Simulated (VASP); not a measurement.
# LaSb (R-3m) in VASP: notebook

The runs below take LaSb through electric field gradients, with PBEsol.

Everything below comes from runs of VASP 6.6.1. Logs are shortened: lines on timing, memory, paths and dates and some standing lists are left out, and cuts for length are marked.

**1. The cell of the first run**

Symmetry: R-3m, No. 166, trigonal system. Conventional cell: a = 4.566 Å, b = 4.566 Å, c = 11.353 Å, α = 90.00°, β = 90.00°, γ = 120.00°. Around La (site symmetry -3m) lie 6 Sb at 3.25 Å. Sb (site symmetry -3m) has 6 La at 3.25 Å as nearest neighbours.

**2. Electric field gradients, PBEsol (equal xy, yz and zx shear strains of +1 %, PAW files)**

Contents of INCAR:

```
SYSTEM = LaSb
ALGO = Normal ; EDIFF = 1E-8
ENCUT = 520 ; GGA = PS
ISIF = 2 ; ISMEAR = -1
LASPH = .TRUE. ; LCHARG = .FALSE.
LEFG = .TRUE. ; LREAL = .FALSE.
LWAVE = .FALSE. ; NBANDS = 15
NELM = 60 ; PREC = Accurate
SIGMA = 0.05
```

Contents of KPOINTS:

```
k-points
0
G
  10 10 10
  0 0 0
```

Contents of POSCAR:

```
LaSb
1.0
    0.0324500000      3.2612250000      3.2612250000
    3.2612250000      0.0324500000      3.2612250000
    3.2612250000      3.2612250000      0.0324500000
La Sb
1 1
Direct
    0.0000000000      0.0000000000      0.0000000000
    0.5000000000      0.5000000000      0.5000000000
```

Potentials or basis: VASP PAW PBE potentials, release 64 (La, Sb).

The run is started by

```sh
$ cat potpaw_PBE.64/La/POTCAR potpaw_PBE.64/Sb/POTCAR > POTCAR
$ mpirun -np 1 vasp_std > vasp.out
```

OUTCAR:

```text
SYSTEM = LaSb
   EDIFF = 1E-8
   ENCUT = 520
   GGA = PS
   ISIF = 2
   ISMEAR = -1
   LASPH = .TRUE.
   LREAL = .FALSE.
   NELM = 60
   PREC = Accurate

 ion  position               nearest neighbor table
   1  0.000  0.000  0.000-   2 3.25   2 3.25   2 3.25   2 3.25   2 3.25   2 3.25
   2  0.500  0.500  0.500-   1 3.25   1 3.25   1 3.25   1 3.25   1 3.25   1 3.25

  LATTYP: Found a trigonal (rhomboedric) cell.
 ALAT       =     4.6121827808
 COS(alpha) =     0.5099250056

  Lattice vectors:

 A1 = (   0.0324500000,   3.2612250000,   3.2612250000)
 A2 = (   3.2612250000,   0.0324500000,   3.2612250000)
 A3 = (   3.2612250000,   3.2612250000,   0.0324500000)

Analysis of symmetry for initial positions (statically):
=====================================================================
 Subroutine PRICEL returns:
 Original cell was already a primitive cell.

 Routine SETGRP: Setting up the symmetry group for a
 trigonal (rhombohedral) supercell.

 Subroutine GETGRP returns: Found 12 space group operations
 (whereof 12 operations were pure point group operations)
 out of a pool of 12 trial point group operations.

The static configuration has the point symmetry D_3d.

Analysis of symmetry for dynamics (positions and initial velocities):
=====================================================================
 Subroutine PRICEL returns:
 Original cell was already a primitive cell.

 Routine SETGRP: Setting up the symmetry group for a
 trigonal (rhombohedral) supercell.

 Subroutine GETGRP returns: Found 12 space group operations
 (whereof 12 operations were pure point group operations)
 out of a pool of 12 trial point group operations.

The dynamic configuration has the point symmetry D_3d.

 Subroutine INISYM returns: Found 12 space group operations
 (whereof 12 operations are pure point group operations),
 and found     1 'primitive' translations

----------------------------------------------------------------------------------------

                                     Primitive cell

  volume of cell :      68.3348

  direct lattice vectors                    reciprocal lattice vectors
     0.032450000  3.261225000  3.261225000    -0.155624114  0.154090871  0.154090871
     3.261225000  0.032450000  3.261225000     0.154090871 -0.155624114  0.154090871
     3.261225000  3.261225000  0.032450000     0.154090871  0.154090871 -0.155624114

  length of vectors
     4.612182781  4.612182781  4.612182781     0.267781362  0.267781362  0.267781362

  position of ions in fractional coordinates (direct lattice)
     0.000000000  0.000000000  0.000000000
     0.500000000  0.500000000  0.500000000

  ion indices of the primitive-cell ions
   primitive index   ion index
                 1           1
                 2           2

----------------------------------------------------------------------------------------

 KPOINTS: k-points

Automatic generation of k-mesh.
 Grid dimensions read from file:
 generate k-points for:   10   10   10

 Generating k-lattice:

  Cartesian coordinates                     Fractional coordinates (reciprocal lattice)
    -0.015562411  0.015409087  0.015409087     0.100000000  0.000000000  0.000000000
     0.015409087 -0.015562411  0.015409087     0.000000000  0.100000000  0.000000000
     0.015409087  0.015409087 -0.015562411     0.000000000  0.000000000  0.100000000

  Length of vectors
     0.026778136  0.026778136  0.026778136

  Shift w.r.t. Gamma in fractional coordinates (k-lattice)
     0.000000000  0.000000000  0.000000000

 Subroutine IBZKPT returns following result:
 ===========================================

 Found    116 irreducible k-points:

 Following reciprocal coordinates:
            Coordinates               Weight
  0.000000  0.000000  0.000000      1.000000
  0.100000  0.000000  0.000000      6.000000
  0.200000  0.000000  0.000000      6.000000
  0.300000  0.000000  0.000000      6.000000
  0.400000  0.000000 -0.000000      6.000000
  0.500000 -0.000000 -0.000000      3.000000
[... 16 lines left out ...]
  0.300000  0.300000  0.000000      6.000000
  0.400000  0.300000  0.000000     12.000000
 [... further k-points ...]
   k-points           NKPTS =    116   k-points in BZ     NKDIM =    116   number of bands    NBANDS=     15
   number of dos      NEDOS =    301   number of ions     NIONS =      2
   total plane-waves  NPLWV =  46656
   dimension x,y,z NGX =    36 NGY =   36 NGZ =   36
   dimension x,y,z NGXF=    72 NGYF=   72 NGZF=   72
   ions per type =               1   1
   NGX,Y,Z   is equivalent  to a cutoff of  12.98, 12.98, 12.98 a.u.
   NGXF,Y,Z  is equivalent  to a cutoff of  25.95, 25.95, 25.95 a.u.
 SYSTEM =  LaSb
   PREC   = accura    normal or accurate (medium, high low for compatibility)
   ISTART =      0    job   : 0-new  1-cont  2-samecut
   ICHARG =      2    charge: 1-file 2-atom 10-const
   ISPIN  =      1    spin polarized calculation?
   LNONCOLLINEAR =      F non collinear calculations
   LSORBIT =      F    spin-orbit coupling
   LASPH  =      T    aspherical Exc in radial PAW
   ENCUT  =  520.0 eV  38.22 Ry    6.18 a.u.   8.58  8.58  8.58*2*pi/ulx,y,z
   NELM   =     60;   NELMIN=  2; NELMDL= -5     # of ELM steps
   EDIFF  = 0.1E-07   stopping-criterion for ELM
   LREAL  =      F    real-space projection
   EDIFFG = 0.1E-06   stopping-criterion for IOM
   NSW    =      0    number of steps for IOM
   IBRION =     -1    ionic relax: 0-MD 1-quasi-New 2-CG
   NFREE  =      0    steps in history (QN), initial steepest desc. (CG)
   ISIF   =      2    stress and relaxation
   ISYM   =      2    0-nonsym 1-usesym 2-fastsym
   POTIM  = 0.5000    time-step for ionic-motion
   TEBEG  =    0.0;   TEEND  =   0.0 temperature during run
   PSTRESS=    0.0 pullay stress
   NELECT =      16.0000    total number of electrons
   NUPDOWN=      -1.0000    fix difference up-down
   EMIN   =  10.00;   EMAX   =-10.00  energy-range for DOS
   EFERMI =   0.00;   METHOD = LEGACY
   ISMEAR =    -1;   SIGMA  =   0.05  broadening in eV -4-tet -1-fermi 0-gaus
   EFERMI_NEDOS =   21; number of points for ismear=-14 and -15
   IALGO  =     38    algorithm
   IMIX   =      4    mixing-type and parameters
     AMIX     =   0.40;   BMIX     =  1.00
     AMIX_MAG =   1.60;   BMIX_MAG =  1.00
  volume/ion in A,a.u.               =      34.17       230.57
  Fermi-wavevector in a.u.,A,eV,Ry     =   1.009023  1.906776 13.852457  1.018127
  Thomas-Fermi vector in A             =   2.141926
   LORBIT       =      0    0 simple, 1 ext, 2 COOP (PROOUT), +10 PAW based schemes
   GGA     = PS    functional components
   LHFCALC =     F    Hartree Fock is set to
   AEXX    =    0.0000 exact exchange contribution
   IVDW    =     0    specifies the selected vdW correction
   LEPSILON=     F    determine dielectric tensor
   LRPA    =     F    only Hartree local field effects (RPA)
 non-spin polarized calculation
  energy-cutoff  :      520.00
  volume of cell :       68.33
 maximum number of plane-waves:      1871
 NGX is ok and might be reduce to    36
   NGX = 17   NGY = 17   NGZ = 17

 number of electron      15.9999999 magnetization

 Free energy of the ion-electron system (eV)
  ---------------------------------------------------
  ext. energy  EPLUGINS =         0.00000000
  ---------------------------------------------------
  free energy    TOTEN  =       -12.40805201 eV

  energy without entropy =      -12.40609697  energy(sigma->0) =      -12.40707449

 E-fermi :   6.5761     XC(G=0):  -9.5329

 val. band max:        6.5494772297   @ k =   0.1000   0.1000   0.0000
 cond. band min:       6.5973915423   @ k =   0.1000   0.1000   0.0000
 fundamental gap:      0.0479143125
 Fermi energy:         6.5760725287

 k-point     1 :       0.0000    0.0000    0.0000
  band No.  band energies     occupation
      1     -25.9223      2.00000
      2      -9.5453      2.00000
      3      -9.5370      2.00000
      4      -9.5370      2.00000
      5      -2.3805      2.00000
      6       6.7605      0.04878
      7       6.8218      0.01458
      8       6.8218      0.01458
      9       7.7387      0.00000
     10       7.8511      0.00000
     11       7.8511      0.00000
     12       8.5385      0.00000
     13       8.5385      0.00000
     14       8.5942      0.00000
     15       8.9948      0.00000
[... 397 lines left out ...]
 k-point    24 :       0.4000    0.3000    0.0000
  band No.  band energies     occupation
      1     -25.9020      2.00000
      2      -9.7586      2.00000
      3      -9.6200      2.00000
      4      -9.6177      2.00000
      5      -1.6772      2.00000
      6       4.4655      2.00000
      7       5.7940      2.00000
      8       6.0342      1.99996
      9       6.9129      0.00237
     10       8.7578      0.00000
     11       8.7941      0.00000
     12       8.8209      0.00000
     13       8.8391      0.00000
     14       8.9374      0.00000
     15       9.0914      0.00000

 [... further k-points ...]
[... 5 lines left out ...]
  --------------------------------------------------------------------------------------
  -------------------------------------------------------------------------------------
  Total       -0.4150135     -0.4150135     -0.4150135     -0.0808620     -0.0808620     -0.0808620
  in kB       -9.7304112     -9.7304112     -9.7304112     -1.8958920     -1.8958920     -1.8958920
  external PRESSURE =      -9.7304112 kB  Pullay stress =       0.0000000 kB

 VOLUME and BASIS-vectors are now :
 -----------------------------------------------------------------------------
  energy-cutoff  :      520.00
  volume of cell :       68.33
      direct lattice vectors                 reciprocal lattice vectors
     0.032450000  3.261225000  3.261225000    -0.155624114  0.154090871  0.154090871
     3.261225000  0.032450000  3.261225000     0.154090871 -0.155624114  0.154090871
     3.261225000  3.261225000  0.032450000     0.154090871  0.154090871 -0.155624114

 POSITION                                       TOTAL-FORCE (eV/Angst)
 -----------------------------------------------------------------------------------
      0.00000      0.00000      0.00000         0.000000     -0.000000     -0.000000
      3.27745      3.27745      3.27745         0.000000      0.000000      0.000000
 -----------------------------------------------------------------------------------
    total drift:                                0.000000      0.000000      0.000000

  FREE ENERGIE OF THE ION-ELECTRON SYSTEM (eV)
  ---------------------------------------------------
  free  energy   TOTEN  =       -12.4080520119 eV

  energy  without entropy=      -12.4060969747  energy(sigma->0) =      -12.40707449

 Electric field gradients (V/A^2)
---------------------------------------------------------------------
 ion       V_xx      V_yy      V_zz      V_xy      V_xz      V_yz
---------------------------------------------------------------------
   1       0.000    -0.000     0.000    -0.308    -0.308    -0.308
   2      -0.000    -0.000     0.000    -0.532    -0.532    -0.532
---------------------------------------------------------------------

 Electric field gradients after diagonalization (V/A^2)
 (convention: |V_zz| > |V_xx| > |V_yy|)
----------------------------------------------------------------------
 ion       V_xx      V_yy      V_zz     asymmetry (V_yy - V_xx)/ V_zz
----------------------------------------------------------------------
   1       0.308     0.308    -0.616       0.000
   2       0.532     0.532    -1.064       0.000
----------------------------------------------------------------------

           NMR quadrupolar parameters

 Cq : quadrupolar parameter    Cq=e*Q*V_zz/h
 eta: asymmetry parameters     (V_yy - V_xx)/ V_zz
 Q  : nuclear electric quadrupole moment in mb (millibarn)
----------------------------------------------------------------------
 ion       Cq(MHz)       eta       Q (mb)
----------------------------------------------------------------------
   1      -0.001       0.000       1.000
   2      -0.003       0.000       1.000
----------------------------------------------------------------------
```

It took 1.9 min on 1 thread of Intel Xeon Platinum 8488C (Sapphire Rapids), shared host; peak memory 0.31 GiB.

Results:

| Property | Result |
| --- | --- |
| Free energy | -12.4081 eV |
| Pressure | -1.0 GPa |
| Band gap on the k mesh | none (metal or under the smearing width) |

Electric field gradients, principal values (V/Å²):
| atom | Vxx | Vyy | Vzz |
| --- | --- | --- | --- |
| 1 La | 0.308 | 0.308 | -0.616 |
| 2 Sb | 0.532 | 0.532 | -1.064 |

Caveat: the PAW data sets were made with another functional, which shifts forces and pressure a little. The run has no spin-orbit coupling, so splittings on La, Sb are missing.

[end of part 1 of 2]
